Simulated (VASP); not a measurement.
# NbRu (P1) in VASP: further runs

The runs below take NbRu through single point, with r2SCAN+D3(BJ), PBEsol.

All numbers are computed with VASP 6.6.1; they aren't measurements. Logs are shortened: lines on timing, memory, paths and dates and some standing lists are left out, and cuts for length are marked.

**1. The structure**

The typed cell holds 2 atoms: a = 3.184 Å, b = 3.184 Å, c = 3.184 Å, α = 90.00°, β = 90.00°, γ = 90.00°.

**2. Single point, r2SCAN+D3(BJ)**

POSCAR reads:

```
NbRu
1.0
    3.1840000000      0.0000000000      0.0000000000
    0.0000000000      3.1840000000      0.0000000000
    0.0000000000      0.0000000000      3.1840000000
Ru Nb
1 1
Direct
    0.5047776382      0.4973834799      0.4938181533
   -0.0051975503      0.0028464196      0.0067248744
```

INCAR.step1 reads:

```
SYSTEM = NbRu
PREC     = Accurate       ! precision mode
ENCUT    = 520            ! plane-wave cutoff, eV
ISMEAR   = 1              ! smearing method
SIGMA    = 0.1            ! smearing width, eV
LREAL    = .False.        ! projectors in reciprocal space
LASPH    = .True.         ! aspherical terms in the spheres
NELM     = 60             ! most SCF steps
NBANDS   = 20             ! bands
GGA      = PE             ! functional
ALGO     = Normal         ! electronic algorithm
EDIFF    = 1E-4           ! SCF threshold, eV
LWAVE    = .True.         ! write WAVECAR
LCHARG   = .False.        ! write CHGCAR
```

INCAR.step2 reads:

```
SYSTEM = NbRu
PREC     = Accurate       ! precision mode
ENCUT    = 520            ! plane-wave cutoff, eV
EDIFF    = 1E-7           ! SCF threshold, eV
ISMEAR   = 1              ! smearing method
SIGMA    = 0.1            ! smearing width, eV
LREAL    = .False.        ! projectors in reciprocal space
LASPH    = .True.         ! aspherical terms in the spheres
NELM     = 60             ! most SCF steps
ALGO     = Normal         ! electronic algorithm
ISIF     = 2              ! what is computed and relaxed
LWAVE    = .False.        ! write WAVECAR
LCHARG   = .False.        ! write CHGCAR
METAGGA  = R2SCAN         ! meta-GGA
LMIXTAU  = .True.       
IVDW     = 12             ! dispersion correction
VDW_S6   = 1.0          
VDW_S8   = 0.78981345   
VDW_A1   = 0.49484001   
VDW_A2   = 5.73083694   
NBANDS   = 20             ! bands
ISTART   = 1
```

KPOINTS reads:

```
Automatic mesh
0
Gamma
  6 6 6
  0 0 0
```

Potentials or basis: VASP PAW PBE potentials, release 64 (Ru_pv, Nb_sv).

Run with:

```console
$ cat potpaw_PBE.64/Ru_pv/POTCAR potpaw_PBE.64/Nb_sv/POTCAR > POTCAR
$ cp INCAR.step1 INCAR
$ mpirun -np 1 vasp_std > vasp.out
$ cp INCAR.step2 INCAR
$ mpirun -np 1 vasp_std > vasp.out
```

OUTCAR:

```text
SYSTEM = NbRu
   PREC = Accurate
   ENCUT = 520
   EDIFF = 1E-7
   ISMEAR = 1
   LREAL = .False.
   LASPH = .True.
   NELM = 60
   ISIF = 2
   METAGGA = R2SCAN
   IVDW = 12
   ISTART = 1
 IVDW          = 12

 ion  position               nearest neighbor table
   1  0.505  0.497  0.494-   2 2.71   2 2.73   2 2.74   2 2.75   2 2.76   2 2.77   2 2.79   2 2.81

   2  0.995  0.003  0.007-   1 2.71   1 2.73   1 2.74   1 2.75   1 2.76   1 2.77   1 2.79   1 2.81

  LATTYP: Found a simple cubic cell.
 ALAT       =     3.1840000000

  Lattice vectors:

 A1 = (   3.1840000000,   0.0000000000,   0.0000000000)
 A2 = (   0.0000000000,   3.1840000000,   0.0000000000)
 A3 = (   0.0000000000,   0.0000000000,   3.1840000000)

Analysis of symmetry for initial positions (statically):
=====================================================================
 Subroutine PRICEL returns:
 Original cell was already a primitive cell.

 Routine SETGRP: Setting up the symmetry group for a
 simple cubic supercell.

 Subroutine GETGRP returns: Found  1 space group operations
 (whereof  1 operations were pure point group operations)
 out of a pool of 48 trial point group operations.

The static configuration has the point symmetry C_1 .

Analysis of symmetry for dynamics (positions and initial velocities):
=====================================================================
 Subroutine PRICEL returns:
 Original cell was already a primitive cell.

 Routine SETGRP: Setting up the symmetry group for a
 simple cubic supercell.

 Subroutine GETGRP returns: Found  1 space group operations
 (whereof  1 operations were pure point group operations)
 out of a pool of 48 trial point group operations.

The dynamic configuration has the point symmetry C_1 .

 Subroutine INISYM returns: Found  1 space group operations
 (whereof  1 operations are pure point group operations),
 and found     1 'primitive' translations

----------------------------------------------------------------------------------------

                                     Primitive cell

  volume of cell :      32.2789

  direct lattice vectors                    reciprocal lattice vectors
     3.184000000  0.000000000  0.000000000     0.314070352  0.000000000  0.000000000
     0.000000000  3.184000000  0.000000000     0.000000000  0.314070352  0.000000000
     0.000000000  0.000000000  3.184000000     0.000000000  0.000000000  0.314070352

  length of vectors
[... 81 lines left out ...]
   NELM   =     60;   NELMIN=  2; NELMDL=  0     # of ELM steps
   EDIFF  = 0.1E-06   stopping-criterion for ELM
   LREAL  =      F    real-space projection
   EDIFFG = 0.1E-05   stopping-criterion for IOM
   NSW    =      0    number of steps for IOM
   IBRION =     -1    ionic relax: 0-MD 1-quasi-New 2-CG
   NFREE  =      0    steps in history (QN), initial steepest desc. (CG)
   ISIF   =      2    stress and relaxation
   ISYM   =      2    0-nonsym 1-usesym 2-fastsym
   POTIM  = 0.5000    time-step for ionic-motion
   TEBEG  =    0.0;   TEEND  =   0.0 temperature during run
   PSTRESS=    0.0 pullay stress
   NELECT =      27.0000    total number of electrons
   NUPDOWN=      -1.0000    fix difference up-down
   EMIN   =  10.00;   EMAX   =-10.00  energy-range for DOS
   EFERMI =   0.00;   METHOD = LEGACY
   ISMEAR =     1;   SIGMA  =   0.10  broadening in eV -4-tet -1-fermi 0-gaus
   EFERMI_NEDOS =   21; number of points for ismear=-14 and -15
   IALGO  =     38    algorithm
   IMIX   =      4    mixing-type and parameters
     AMIX     =   0.40;   BMIX     =  1.00
     AMIX_MAG =   1.60;   BMIX_MAG =  1.00
  volume/ion in A,a.u.               =      16.14       108.91
  Fermi-wavevector in a.u.,A,eV,Ry     =   1.542492  2.914888 32.372107  2.379283
  Thomas-Fermi vector in A             =   2.648289
   LORBIT       =      0    0 simple, 1 ext, 2 COOP (PROOUT), +10 PAW based schemes
   METAGGA = R2SCAN    functional components
   LHFCALC =     F    Hartree Fock is set to
   AEXX    =    0.0000 exact exchange contribution
   IVDW    =    12    specifies the selected vdW correction
   LEPSILON=     F    determine dielectric tensor
   LRPA    =     F    only Hartree local field effects (RPA)
 non-spin polarized calculation
 Methfessel and Paxton  Order N= 1 SIGMA  =   0.10
  energy-cutoff  :      520.00
  volume of cell :       32.28
 maximum number of plane-waves:       912
   NGX = 11   NGY = 11   NGZ = 11

 number of electron      27.0000000 magnetization

 Free energy of the ion-electron system (eV)
  ---------------------------------------------------
  ext. energy  EPLUGINS =         0.00000000
  ---------------------------------------------------
  free energy    TOTEN  =       -50.66597628 eV

  energy without entropy =      -50.66426430  energy(sigma->0) =      -50.66540562

 E-fermi :  12.3736     XC(G=0): -14.2700

 val. band max:       12.3731599704   @ k =   0.3333   0.0000   0.3333
 cond. band min:      12.3751973016   @ k =   0.0000   0.3333   0.3333
 fundamental gap:      0.0020373312
 Fermi energy:        12.3735767817

 k-point     1 :       0.0000    0.0000    0.0000
  band No.  band energies     occupation
      1     -45.2110      2.00000
      2     -32.1916      2.00000
      3     -32.1869      2.00000
      4     -32.1846      2.00000
      5     -20.3421      2.00000
      6     -20.3394      2.00000
[... 541 lines left out ...]
     19      17.9241      0.00000
     20      20.7982      0.00000

 [... further k-points ...]

------------------------ aborting loop because EDIFF is reached ----------------------------------------

 Edisp (eV)   -0.62426

 E8    (eV) :    -0.2364

  FORCE on cell =-STRESS in cart. coord.  units (eV):
  Direction    XX          YY          ZZ          XY          YZ          ZX
  --------------------------------------------------------------------------------------
  -------------------------------------------------------------------------------------
  Total      -1.55997    -1.51135    -1.61671     0.00746    -0.01140     0.02477
  in kB     -77.42968   -75.01625   -80.24607     0.37036    -0.56586     1.22943
  external pressure =      -77.56 kB  Pullay stress =        0.00 kB

 VOLUME and BASIS-vectors are now :
 -----------------------------------------------------------------------------
  energy-cutoff  :      520.00
  volume of cell :       32.28
      direct lattice vectors                 reciprocal lattice vectors
     3.184000000  0.000000000  0.000000000     0.314070352  0.000000000  0.000000000
     0.000000000  3.184000000  0.000000000     0.000000000  0.314070352  0.000000000
     0.000000000  0.000000000  3.184000000     0.000000000  0.000000000  0.314070352

 POSITION                                       TOTAL-FORCE (eV/Angst)
 -----------------------------------------------------------------------------------
      1.60721      1.58367      1.57232        -0.143425      0.078921      0.184796
      3.16745      0.00906      0.02141         0.143425     -0.078921     -0.184796
 -----------------------------------------------------------------------------------
    total drift:                               -0.000104      0.000021      0.000119

  FREE ENERGIE OF THE ION-ELECTRON SYSTEM (eV)
  ---------------------------------------------------
  free  energy   TOTEN  =       -51.2902399169 eV

  energy  without entropy=      -51.2885279412  energy(sigma->0) =      -51.28966926
```

OSZICAR.step1:

```text
N       E                     dE             d eps       ncg     rms          rms(c)
DAV:   1     0.293607384096E+03    0.29361E+03   -0.15842E+04  4480   0.142E+03
DAV:   2    -0.977218108474E+01   -0.30338E+03   -0.29695E+03  4828   0.502E+02
DAV:   3    -0.204647882922E+02   -0.10693E+02   -0.10259E+02  6940   0.861E+01
DAV:   4    -0.209275123777E+02   -0.46272E+00   -0.45898E+00  6060   0.138E+01
DAV:   5    -0.209433769281E+02   -0.15865E-01   -0.15856E-01  6900   0.242E+00    0.116E+01
DAV:   6    -0.198954216211E+02    0.10480E+01   -0.19201E+00  6408   0.136E+01    0.418E+00
DAV:   7    -0.198463177747E+02    0.49104E-01   -0.11622E+00  5344   0.818E+00    0.249E+00
DAV:   8    -0.197647597990E+02    0.81558E-01   -0.47444E-01  6888   0.423E+00    0.122E+00
DAV:   9    -0.197663836764E+02   -0.16239E-02   -0.38256E-02  5668   0.173E+00    0.195E-01
DAV:  10    -0.197658561969E+02    0.52748E-03   -0.34121E-03  7572   0.454E-01    0.520E-02
DAV:  11    -0.197658530518E+02    0.31452E-05   -0.14777E-04  3624   0.107E-01
   1 F= -.19765853E+02 E0= -.19765268E+02  d E =-.175660E-02
```

Run time: 1.7 min. Hardware: 1 thread of Intel Xeon Platinum 8488C (Sapphire Rapids), shared host; peak memory 0.21 GiB.

What came out:

| Item | Value |
| --- | --- |
| Free energy | -51.2902 eV |
| Pressure | -7.8 GPa |
| Largest force | 0.247 eV/Å |
| Band gap on the k mesh | none (metal or under the smearing width) |
| Dispersion energy per atom | -0.312 eV |

Forces on the atoms (eV/Å):
```
Ru  -0.143  0.079  0.185
Nb   0.143 -0.079 -0.185
```

Caveat: the PAW data sets were made with another functional, which shifts forces and pressure a little; pairwise dispersion overbinds metals, which lowers pressure and volume.

**3. Single point, PBEsol, non-collinear spin, typed start**

INCAR reads:

```
PREC = Accurate
ENCUT = 520
EDIFF = 1E-6
ISMEAR = -1
SIGMA = 0.05
LREAL = F
LASPH = T
NELM = 150
ALGO = Fast
ISIF = 2
LWAVE = F
LCHARG = F
LNONCOLLINEAR = T
MAGMOM = 0.707 0.707 0 0 0 0
LORBIT = 11
LMAXMIX = 4
GGA = PS
NBANDS = 39
```

KPOINTS reads:

```
Automatic mesh
0
Gamma
  6 6 6
```

POSCAR reads:

```
NbRu
1.0
    3.1840000000      0.0000000000      0.0000000000
    0.0000000000      3.1840000000      0.0000000000
    0.0000000000      0.0000000000      3.1840000000
Ru Nb
1 1
Direct
    0.5000000000      0.5000000000      0.5000000000
    0.0000000000      0.0000000000      0.0000000000
```

Potentials or basis: VASP PAW PBE potentials, release 64 (Ru_pv, Nb_sv).

Run with:

```console
$ cat potpaw_PBE.64/Ru_pv/POTCAR potpaw_PBE.64/Nb_sv/POTCAR > POTCAR
$ mpirun -np 1 vasp_ncl > vasp.out
```

OUTCAR:

```text
PREC = Accurate
   ENCUT = 520
   EDIFF = 1E-6
   ISMEAR = -1
   LREAL = F
   LASPH = T
   NELM = 150
   ISIF = 2
   LNONCOLLINEAR = T
   LORBIT = 11
   GGA = PS

 ion  position               nearest neighbor table
   1  0.500  0.500  0.500-   2 2.76   2 2.76   2 2.76   2 2.76   2 2.76   2 2.76   2 2.76   2 2.76

   2  0.000  0.000  0.000-   1 2.76   1 2.76   1 2.76   1 2.76   1 2.76   1 2.76   1 2.76   1 2.76

  LATTYP: Found a simple cubic cell.
 ALAT       =     3.1840000000

  Lattice vectors:

 A1 = (   3.1840000000,   0.0000000000,   0.0000000000)
 A2 = (   0.0000000000,   3.1840000000,   0.0000000000)
 A3 = (   0.0000000000,   0.0000000000,   3.1840000000)

Analysis of symmetry for initial positions (statically):
[... 1229 lines left out ...]
 -----------------------------------------------------------------------------------
    total drift:                                0.000000     -0.000000     -0.000000

  FREE ENERGIE OF THE ION-ELECTRON SYSTEM (eV)
  ---------------------------------------------------
  free  energy   TOTEN  =       -21.3813626435 eV

  energy  without entropy=      -21.3550316407  energy(sigma->0) =      -21.36819714

 total charge

# of ion       s       p       d       tot
------------------------------------------
    1        0.391   6.252   6.010  12.653
    2        2.220   6.040   2.300  10.561
--------------------------------------------------
tot          2.611  12.292   8.311  23.213

 magnetization (x)

# of ion       s       p       d       tot
------------------------------------------
    1        0.001   0.000   0.018   0.019
    2       -0.000  -0.000   0.001   0.001
--------------------------------------------------
tot          0.001  -0.000   0.019   0.020

 magnetization (y)

# of ion       s       p       d       tot
------------------------------------------
    1        0.001   0.000   0.018   0.019
    2       -0.000  -0.000   0.001   0.001
--------------------------------------------------
tot          0.001  -0.000   0.019   0.020

 magnetization (z)

# of ion       s       p       d       tot
------------------------------------------
    1        0.000   0.000   0.000   0.000
    2        0.000   0.000   0.000   0.000
--------------------------------------------------
tot          0.000   0.000   0.000   0.000
```

Run time: 3.3 min. Hardware: 1 thread of Intel Xeon Platinum 8488C (Sapphire Rapids), shared host; peak memory 0.27 GiB.

Results:

| Quantity | Value |
| --- | --- |
| Free energy | -21.3814 eV |
| Pressure | -9.6 GPa |
| Band gap on the k mesh | none (metal or under the smearing width) |
| Net moment | 0.03 μB per cell |
| Valence electrons inside the program's atomic spheres | Ru 12.65; Nb 10.56 |

Moments on the atoms (μB; x, y, z):
```
Ru  0.02 0.02 0.00
Nb  0.00 0.00 0.00
```

Caveat: the PAW data sets were made with another functional, which shifts forces and pressure a little.

**4. Single point, PBEsol, non-collinear spin, typed start (volume scaled by 0.96)**

INCAR reads:

```
  PREC = Accurate
  ENCUT = 520
  EDIFF = 1E-6
  ISMEAR = -1
  SIGMA = 0.05
  LREAL = F
  LASPH = T
  NELM = 150
  ALGO = Fast
  ISIF = 2
  LWAVE = F
  LCHARG = F
  LNONCOLLINEAR = T
  MAGMOM = 0.707 0.707 0 0 0 0
  LORBIT = 11
  LMAXMIX = 4
  GGA = PS
  NBANDS = 39
```

KPOINTS is that of step 3.

POSCAR reads:

```
NbRu
1.0
    3.1409676979      0.0000000000      0.0000000000
    0.0000000000      3.1409676979      0.0000000000
    0.0000000000      0.0000000000      3.1409676979
Ru Nb
1 1
Direct
    0.5000000000      0.5000000000      0.5000000000
    0.0000000000      0.0000000000      0.0000000000
```

Run with:

```console
$ cat potpaw_PBE.64/Ru_pv/POTCAR potpaw_PBE.64/Nb_sv/POTCAR > POTCAR
$ mpirun -np 1 vasp_ncl > vasp.out
```

Wall time 3 min (1 thread of Intel Xeon Platinum 8488C (Sapphire Rapids), shared host); peak memory 0.27 GiB.

It converged, with:

```
Free energy                                           : -21.4202 eV
Pressure                                              : 0.0 GPa
Band gap on the k mesh                                : none (metal or under the smearing width)
Net moment                                            : 0.00 μB per cell
Valence electrons inside the program's atomic spheres : Ru 12.72; Nb 10.63
```

Levels at points of the mesh, in eV from the Fermi level:
```
           k point  band 24  band 25  band 26  band 27  band 28  band 29
(0.00, 0.00, 0.00)    -2.36    -2.36    -2.36     0.89     0.89     0.89
(0.50, 0.00, 0.00)    -2.26    -2.26    -2.26    -1.31    -1.31    -0.25
(0.00, 0.00, 0.50)    -2.26    -2.26    -2.26    -1.31    -1.31    -0.25
(0.50, 0.50, 0.00)    -0.24     0.13     0.13     1.16     1.16     1.16
(0.00, 0.50, 0.50)    -0.24     0.13     0.13     1.16     1.16     1.16
(0.50, 0.50, 0.50)    -2.97    -2.97    -2.97    -0.15    -0.15    -0.15
```

Moments on the atoms (μB; x, y, z):
```
Ru  0.00 0.00 0.00
Nb  0.00 0.00 0.00
```

Caveat: the PAW data sets were made with another functional, which shifts forces and pressure a little.

**5. Overview**

```tsv
level	spin	cell	smearing	gap on the mesh (eV)	pressure (GPa)	moment (μB)
r2SCAN+D3(BJ)	off	P1, 16.14 Å³/atom	methfessel-paxton 0.1 eV	none	-7.8	-
PBEsol	non-collinear, typed start	Pm-3m, 16.14 Å³/atom	fermi-dirac 0.05 eV	none	-9.6	0.03
PBEsol	non-collinear, typed start	volume scaled by 0.96	fermi-dirac 0.05 eV	none	0.0	0.00
```

Alike in all rows: task single point; potentials or basis VASP PAW PBE potentials, release 64 (Ru_pv, Nb_sv); k mesh 6 × 6 × 6; cutoff (eV) 520.

Caveats: the PAW data sets were made with another functional, which shifts forces and pressure a little; pairwise dispersion overbinds metals, which lowers pressure and volume (some runs).

Absolute energies hang on the potentials; compare differences alone.
